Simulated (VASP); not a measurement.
# Si15TeC15 (a cell with a defect) in VASP: further runs

Runs on Si15TeC15 (a cell with a defect). Level: PBE. Tasks: single point.

Everything below comes from runs of VASP 6.6.1. Logs are shortened: lines on timing, memory, paths and dates and some standing lists are left out, and cuts for length are marked.

### 1 The cell of the first run

The cell holds a defect, 31 atoms: a = 6.188 Å, b = 6.188 Å, c = 10.129 Å, α = 90.00°, β = 90.00°, γ = 120.00°.

### 2 Single point, PBE

Input file INCAR:

```
PREC = Accurate
ENCUT = 520
EDIFF = 1E-6
ISMEAR = 0
SIGMA = 0.01
LREAL = Auto
LASPH = True
NELM = 120
ALGO = Normal
ISIF = 2
LWAVE = False
LCHARG = False
GGA = PE
NBANDS = 84
NELECT = 128.0
GGA_COMPAT = False
```

Input file KPOINTS:

```
Automatic mesh
0
Gamma
  1 1 1
  0.25 0.25 0.25
```

Input file POSCAR:

```
Si15TeC15
1.0
    6.1879230300      0.0000000560      0.0000000000
   -3.0939615635      5.3588985120      0.0000000000
    0.0000000000      0.0000000000     10.1287833600
Si C Te
15 15 1
Direct
    0.3333880106      0.1610283405      0.9380091798
   -0.0025491556     -0.0094165479      0.6900732272
   -0.0062326591     -0.0089809221      0.1848169532
    0.3307285021      0.6594843274      0.9379915141
    0.1631329329      0.8201907332      0.4382684765
   -0.0037472324      0.4977983718      0.6864051656
   -0.0028581772      0.4887280940      0.1886771407
    0.8307827330      0.1605370746      0.9382800293
    0.6681933016      0.3404111279      0.4408050793
    0.4994910447     -0.0037925425      0.6858931069
    0.4936005547     -0.0088696787      0.1896034182
    0.8303491141      0.6587094732      0.9380986098
    0.6542077966      0.8218368952      0.4383085363
    0.5031211103      0.4995893344      0.6858684632
    0.4882100694      0.4892509000      0.1887960085
    0.3375026693      0.1635806395      0.7535990082
    0.1581859122      0.3221720880      0.2348996898
   -0.0036389202     -0.0089293101     -0.0016147747
    0.3323236506      0.6613859697      0.7508193266
    0.1592096636      0.8217534662      0.2477606981
   -0.0094620585      0.5058349282      0.5056642985
   -0.0044140168      0.4947658521      0.0005892076
    0.8314737903      0.1616772680      0.7533897408
    0.6607823994      0.3275813386      0.2509362194
    0.4980197775     -0.0014867453      0.5009355576
    0.4971832494     -0.0060240090      0.0023616745
    0.8300103216      0.6580428576      0.7562010211
    0.6570940700      0.8239843245      0.2468192597
    0.5143389568      0.5107756348      0.5032296310
    0.4986545401      0.4947182898      0.0008535056
    0.0964648481      0.1858365774      0.4673816324
```

Potentials or basis: VASP PAW PBE potentials, release 64 (Si, C, Te).

Started as:

```bash
cat potpaw_PBE.64/Si/POTCAR potpaw_PBE.64/C/POTCAR potpaw_PBE.64/Te/POTCAR > POTCAR
mpirun -np 1 vasp_std > vasp.out
```

OUTCAR:

```text
PREC = Accurate
   ENCUT = 520
   EDIFF = 1E-6
   ISMEAR = 0
   LREAL = Auto
   LASPH = True
   NELM = 120
   ISIF = 2
   GGA = PE
   NELECT = 128.0

 ion  position               nearest neighbor table
   1  0.333  0.161  0.938-  16 1.87  26 1.89  30 1.90  18 1.91  12 3.08   8 3.08   2 3.09  15 3.09
                             3 3.09   4 3.09   4 3.10  11 3.10   8 3.11  10 3.11  12 3.11  14 3.13
   2  0.997  0.991  0.690-  27 1.90  23 1.92  16 1.93  31 2.49   6 3.05  14 3.05  12 3.08  10 3.09
                             1 3.09   8 3.09  10 3.10   5 3.12  14 3.14   6 3.14  13 3.14
   3  0.994  0.991  0.185-  17 1.85  18 1.89  20 1.90  28 1.91  31 3.05   8 3.07  12 3.07   7 3.07
                            15 3.07   1 3.09  11 3.09  11 3.10  15 3.12   7 3.12  13 3.15   5 3.15
   4  0.331  0.659  0.938-  30 1.89  19 1.90  22 1.90  26 1.91  15 3.09   8 3.09   1 3.09  12 3.09
                            12 3.09   1 3.10   8 3.10   7 3.11  11 3.11  14 3.11   6 3.12  10 3.13
   5  0.163  0.820  0.438-  21 1.82  25 1.90  20 1.93  31 2.51   9 3.02  13 3.03   6 3.05  11 3.08
                            10 3.09   7 3.09   2 3.12   3 3.15
   6  0.996  0.498  0.686-  21 1.83  27 1.89  19 1.92  23 1.92   2 3.05   9 3.05   5 3.05  14 3.06
                            10 3.09  12 3.09  10 3.10   4 3.12   8 3.13  14 3.13   2 3.14  31 3.20
   7  0.997  0.489  0.189-  17 1.82  20 1.88  22 1.91  24 1.91  15 3.04   3 3.07   8 3.09   5 3.09
                            11 3.09  11 3.10   9 3.10   4 3.11  12 3.11   3 3.12
   8  0.831  0.161  0.938-  23 1.87  18 1.90  22 1.90  26 1.90   3 3.07   1 3.08  12 3.08   7 3.09
                             4 3.09   2 3.09   4 3.10  12 3.10   1 3.11  10 3.11  11 3.12   6 3.13
   9  0.668  0.340  0.441-  21 1.85  29 1.85  24 1.92  25 1.93   5 3.02  13 3.02  14 3.03   6 3.05
                            10 3.09  15 3.10   7 3.10  31 3.18  31 3.25
  10  0.499  0.996  0.686-  25 1.87  16 1.89  23 1.91  19 1.91  13 3.07  14 3.08   6 3.09   5 3.09
                             2 3.09   9 3.09   6 3.10   2 3.10  14 3.10   1 3.11   8 3.11   4 3.13
  11  0.494  0.991  0.190-  28 1.86  20 1.89  26 1.90  24 1.91  13 3.08   5 3.08  15 3.09   7 3.09
                             3 3.09   3 3.10   7 3.10  15 3.10   1 3.10   4 3.11   8 3.12
  12  0.830  0.659  0.938-  27 1.84  22 1.87  18 1.88  30 1.89   3 3.07   1 3.08   2 3.08   8 3.08
                             6 3.09   4 3.09   4 3.09  14 3.10   8 3.10   1 3.11   7 3.11  15 3.13
  13  0.654  0.822  0.438-  29 1.79  25 1.89  28 1.94  31 2.55   9 3.02   5 3.03  14 3.05  10 3.07
                            11 3.08  15 3.09   2 3.14   3 3.15
  14  0.503  0.500  0.686-  29 1.85  27 1.89  19 1.90  16 1.93   9 3.03  13 3.05   2 3.05   6 3.06
                            10 3.08  12 3.10  10 3.10   4 3.11   6 3.13   1 3.13   2 3.14  31 3.18
  15  0.488  0.489  0.189-  17 1.83  28 1.89  24 1.90  30 1.90   7 3.04   3 3.07   4 3.09  11 3.09
                             1 3.09  13 3.09  11 3.10   9 3.10   3 3.12  12 3.13
  16  0.338  0.164  0.754-   1 1.87  10 1.89  14 1.93   2 1.93
  17  0.158  0.322  0.235-   7 1.82  15 1.83   3 1.85  31 2.47
  18  0.996  0.991  0.998-  12 1.88   3 1.89   8 1.90   1 1.91
  19  0.332  0.661  0.751-   4 1.90  14 1.90  10 1.91   6 1.92
  20  0.159  0.822  0.248-   7 1.88  11 1.89   3 1.90   5 1.93
  21  0.991  0.506  0.506-   5 1.82   6 1.83   9 1.85  31 2.41
  22  0.996  0.495  0.001-  12 1.87   8 1.90   4 1.90   7 1.91
  23  0.831  0.162  0.753-   8 1.87  10 1.91   2 1.92   6 1.92
  24  0.661  0.328  0.251-  15 1.90  11 1.91   7 1.91   9 1.92
[... 207 lines left out ...]
  Thomas-Fermi vector in A             =   2.323076
   LORBIT       =      0    0 simple, 1 ext, 2 COOP (PROOUT), +10 PAW based schemes
   GGA     = PE    functional components
   LHFCALC =     F    Hartree Fock is set to
   AEXX    =    0.0000 exact exchange contribution
   IVDW    =     0    specifies the selected vdW correction
   LEPSILON=     F    determine dielectric tensor
   LRPA    =     F    only Hartree local field effects (RPA)
 non-spin polarized calculation
 Gauss-broadening in eV      SIGMA  =   0.01
  energy-cutoff  :      520.00
  volume of cell :      335.88
 maximum number of plane-waves:      9024
 NGX is ok and might be reduce to    48
   NGX = 23   NGY = 23   NGZ = 37

 number of electron     128.0000001 magnetization

 Free energy of the ion-electron system (eV)
  ---------------------------------------------------
  ext. energy  EPLUGINS =         0.00000000
  ---------------------------------------------------
  free energy    TOTEN  =      -209.48076979 eV

  energy without entropy =     -209.48076979  energy(sigma->0) =     -209.48076979

 E-fermi :   9.7514     XC(G=0): -11.3978

 val. band max:        9.6493967549   @ k =   0.5000   0.2500   0.2500
 cond. band min:      11.3666656379   @ k =   0.5000   0.2500   0.2500
 fundamental gap:      1.7172688830
 Fermi energy:         9.7513828840

 k-point     1 :       0.2500    0.2500    0.2500
  band No.  band energies     occupation
      1      -6.5155      2.00000
      2      -5.8144      2.00000
      3      -5.5161      2.00000
      4      -5.4649      2.00000
      5      -4.8393      2.00000
      6      -4.7523      2.00000
[... 463 lines left out ...]
     75      13.6081      0.00000
     76      13.7120      0.00000
 [bands above 76 left out]

------------------------ aborting loop because EDIFF is reached ----------------------------------------

  FORCE on cell =-STRESS in cart. coord.  units (eV):
  Direction    XX          YY          ZZ          XY          YZ          ZX
  --------------------------------------------------------------------------------------
  -------------------------------------------------------------------------------------
  Total       31.8013517     26.1269768     45.5349136     -1.3026807      2.6370931      0.4421892
  in kB      151.6975064    124.6298355    217.2087817     -6.2139942     12.5793534      2.1093126
  external PRESSURE =     164.5120412 kB  Pullay stress =       0.0000000 kB

 VOLUME and BASIS-vectors are now :
 -----------------------------------------------------------------------------
  energy-cutoff  :      520.00
  volume of cell :      335.88
      direct lattice vectors                 reciprocal lattice vectors
     6.187923030  0.000000056  0.000000000     0.161605112  0.093302757  0.000000000
    -3.093961564  5.358898512  0.000000000    -0.000000002  0.186605511  0.000000000
     0.000000000  0.000000000 10.128783360     0.000000000  0.000000000  0.098728541

 POSITION                                       TOTAL-FORCE (eV/Angst)
 -----------------------------------------------------------------------------------
      1.56476      0.86293      9.50089        -0.125980      0.091928      0.001614
      3.10732      5.30844      6.98960         0.088415     -0.072584      0.045569
      3.08318      5.31077      1.87197        -0.060868     -0.010631     -0.014231
      0.00610      3.53411      9.50071        -0.090583      0.042883     -0.000061
     -1.52818      4.39532      4.43913         0.093704     -0.248218      0.168036
      4.62457      2.66765      6.95245         0.077922     -0.020695      0.068694
[... 23 lines left out ...]
      1.55500      2.65115      0.00864         0.091600     -0.050680      0.004454
      0.02195      0.99588      4.73401        -0.476973     -0.040106     -0.016343
 -----------------------------------------------------------------------------------
    total drift:                               -0.007025      0.093663     -0.026190

  FREE ENERGIE OF THE ION-ELECTRON SYSTEM (eV)
  ---------------------------------------------------
  free  energy   TOTEN  =      -209.4807697913 eV

  energy  without entropy=     -209.4807697913  energy(sigma->0) =     -209.48076979
```

OSZICAR:

```text
N       E                     dE             d eps       ncg     rms          rms(c)
DAV:   1     0.441846872988E+03    0.44185E+03   -0.58442E+04  1008   0.138E+03
DAV:   2    -0.193013752262E+03   -0.63486E+03   -0.60434E+03  1256   0.237E+02
DAV:   3    -0.236318172698E+03   -0.43304E+02   -0.42881E+02  1232   0.605E+01
DAV:   4    -0.237370741625E+03   -0.10526E+01   -0.10480E+01  1256   0.102E+01
DAV:   5    -0.237399787555E+03   -0.29046E-01   -0.29012E-01  1264   0.162E+00    0.380E+01
DAV:   6    -0.209905675311E+03    0.27494E+02   -0.94137E+01  1168   0.248E+01    0.205E+01
DAV:   7    -0.209627133964E+03    0.27854E+00   -0.94966E+00  1240   0.817E+00    0.111E+01
DAV:   8    -0.209491081877E+03    0.13605E+00   -0.54316E-01  1200   0.217E+00    0.431E+00
DAV:   9    -0.209478386338E+03    0.12696E-01   -0.66417E-02  1248   0.973E-01    0.813E-01
DAV:  10    -0.209479810231E+03   -0.14239E-02   -0.10552E-02  1200   0.333E-01    0.415E-01
DAV:  11    -0.209480703491E+03   -0.89326E-03   -0.25013E-03  1376   0.190E-01    0.112E-01
DAV:  12    -0.209480735168E+03   -0.31677E-04   -0.69662E-04  1272   0.939E-02    0.428E-02
DAV:  13    -0.209480765069E+03   -0.29901E-04   -0.19280E-04  1200   0.432E-02    0.242E-02
DAV:  14    -0.209480767516E+03   -0.24473E-05   -0.13417E-05  1296   0.135E-02    0.137E-02
DAV:  15    -0.209480769817E+03   -0.23009E-05   -0.66146E-06  1160   0.908E-03    0.384E-03
DAV:  16    -0.209480769791E+03    0.25982E-07   -0.60030E-07   720   0.269E-03
   1 F= -.20948077E+03 E0= -.20948077E+03  d E =-.633234E-48
```

stdout:

```text
POSCAR found type information on POSCAR SiC Te
 POSCAR found :  3 types and      31 ions
 scaLAPACK will be used
 LDA part: xc-table for (Slater+PW92), standard interpolation
 POSCAR, INCAR and KPOINTS ok, starting setup
 FFT: planning ... GRIDC
 FFT: planning ... GRID_SOFT
 FFT: planning ... GRID
 WAVECAR not read
 entering main loop
 the old and the new charge density differ
 old charge density:   126.00000 new  128.00000
    0.380E+01
```

It took 4.4 min on 1 thread of Intel Xeon 8481C, shared host; peak memory 0.48 GiB.

What came out:

```yaml
Free_energy: -209.4808 eV
Largest_force: 0.479 eV/Å
```

Forces on the atoms (eV/Å):
```
Si  -0.126  0.092  0.002
Si   0.088 -0.073  0.046
Si  -0.061 -0.011 -0.014
Si  -0.091  0.043  0.000
Si   0.094 -0.248  0.168
Si   0.078 -0.021  0.069
Si  -0.144  0.108 -0.041
Si  -0.091  0.068 -0.059
Si   0.131 -0.238  0.019
Si   0.073 -0.047  0.012
Si  -0.154  0.058  0.000
Si  -0.146  0.048  0.013
Si   0.116  0.347 -0.182
Si   0.107 -0.052 -0.065
Si  -0.077  0.123 -0.046
C   -0.174  0.041 -0.014
C    0.194 -0.084  0.085
C    0.058 -0.073  0.028
C   -0.150  0.109  0.018
C    0.208  0.012 -0.074
C    0.098  0.231 -0.278
C    0.127 -0.081  0.022
C   -0.177  0.106  0.069
C    0.124 -0.120 -0.028
C   -0.020  0.138 -0.134
C    0.075 -0.045 -0.015
C   -0.018  0.114 -0.063
C    0.156 -0.182  0.132
C    0.086 -0.274  0.344
C    0.092 -0.051  0.004
Te  -0.477 -0.040 -0.016
```

Caveat: the k points lie up to 0.59 Å⁻¹ apart; the cell carries a net charge on a neutralising background, which shifts energy and pressure; the cell is charged against a uniform background, so pressure and absolute levels hang on convention; spin-orbit coupling is left out, which moves the levels of the heavy elements.

### 3 Single point, PBE

Input file INCAR:

```
PREC = Accurate ; ENCUT = 520
EDIFF = 1E-6 ; ISMEAR = 0
SIGMA = 0.01 ; LREAL = Auto
LASPH = True ; NELM = 120
ALGO = Normal ; ISIF = 2
LWAVE = False ; LCHARG = False
GGA = PE ; NBANDS = 84
NELECT = 128.0 ; GGA_COMPAT = False
```

KPOINTS is that of step 2.

Changes to POSCAR since step 2:

```diff
@@ -2,5 +2,5 @@
 1.0
-    6.1879230300      0.0000000560      0.0000000000
-   -3.0939615635      5.3588985120      0.0000000000
-    0.0000000000      0.0000000000     10.1287833600
+    6.1879230256      0.0000000581      0.0000000000
+   -3.0939615631      5.3588985078      0.0000000000
+    0.0000000000      0.0000000000     10.1287833594
 Si C Te
```

Potentials or basis: VASP PAW PBE potentials, release 64 (Si, C, Te).

Started as:

```bash
cat potpaw_PBE.64/Si/POTCAR potpaw_PBE.64/C/POTCAR potpaw_PBE.64/Te/POTCAR > POTCAR
mpirun -np 1 vasp_std > vasp.out
```

It took 13 min on 1 thread of Intel Xeon (Emerald Rapids), shared host; peak memory 0.48 GiB.

Results (log left out):

```yaml
Free_energy: -209.4808 eV
Largest_force: 0.479 eV/Å
```

Forces on the atoms (eV/Å):
```
Si  -0.126  0.092  0.002
Si   0.088 -0.073  0.046
Si  -0.061 -0.011 -0.014
Si  -0.091  0.043  0.000
Si   0.094 -0.248  0.168
Si   0.078 -0.021  0.069
Si  -0.144  0.108 -0.041
Si  -0.091  0.068 -0.059
Si   0.131 -0.238  0.019
Si   0.073 -0.047  0.012
Si  -0.154  0.058  0.000
Si  -0.146  0.048  0.013
Si   0.116  0.347 -0.182
Si   0.107 -0.052 -0.065
Si  -0.077  0.123 -0.046
C   -0.174  0.041 -0.014
C    0.194 -0.084  0.085
C    0.058 -0.073  0.028
C   -0.150  0.109  0.018
C    0.208  0.012 -0.074
C    0.098  0.231 -0.278
C    0.127 -0.081  0.022
C   -0.177  0.106  0.069
C    0.124 -0.120 -0.028
C   -0.020  0.138 -0.134
C    0.075 -0.045 -0.015
C   -0.018  0.114 -0.063
C    0.156 -0.182  0.132
C    0.086 -0.274  0.344
C    0.092 -0.051  0.004
Te  -0.477 -0.040 -0.016
```

Levels at points of the mesh, in eV from the Fermi level:
| k point | band 61 | band 62 | band 63 | band 64 | band 65 | band 66 | band 67 | band 68 |
| --- | --- | --- | --- | --- | --- | --- | --- | --- |
| (0.25, 0.25, 0.25) | -2.47 | -1.48 | -0.63 | -0.33 | 1.74 | 2.05 | 2.22 | 2.34 |

Caveat: the k points lie up to 0.59 Å⁻¹ apart; the cell carries a net charge on a neutralising background, which shifts energy and pressure; the cell is charged against a uniform background, so pressure and absolute levels hang on convention; spin-orbit coupling is left out, which moves the levels of the heavy elements.
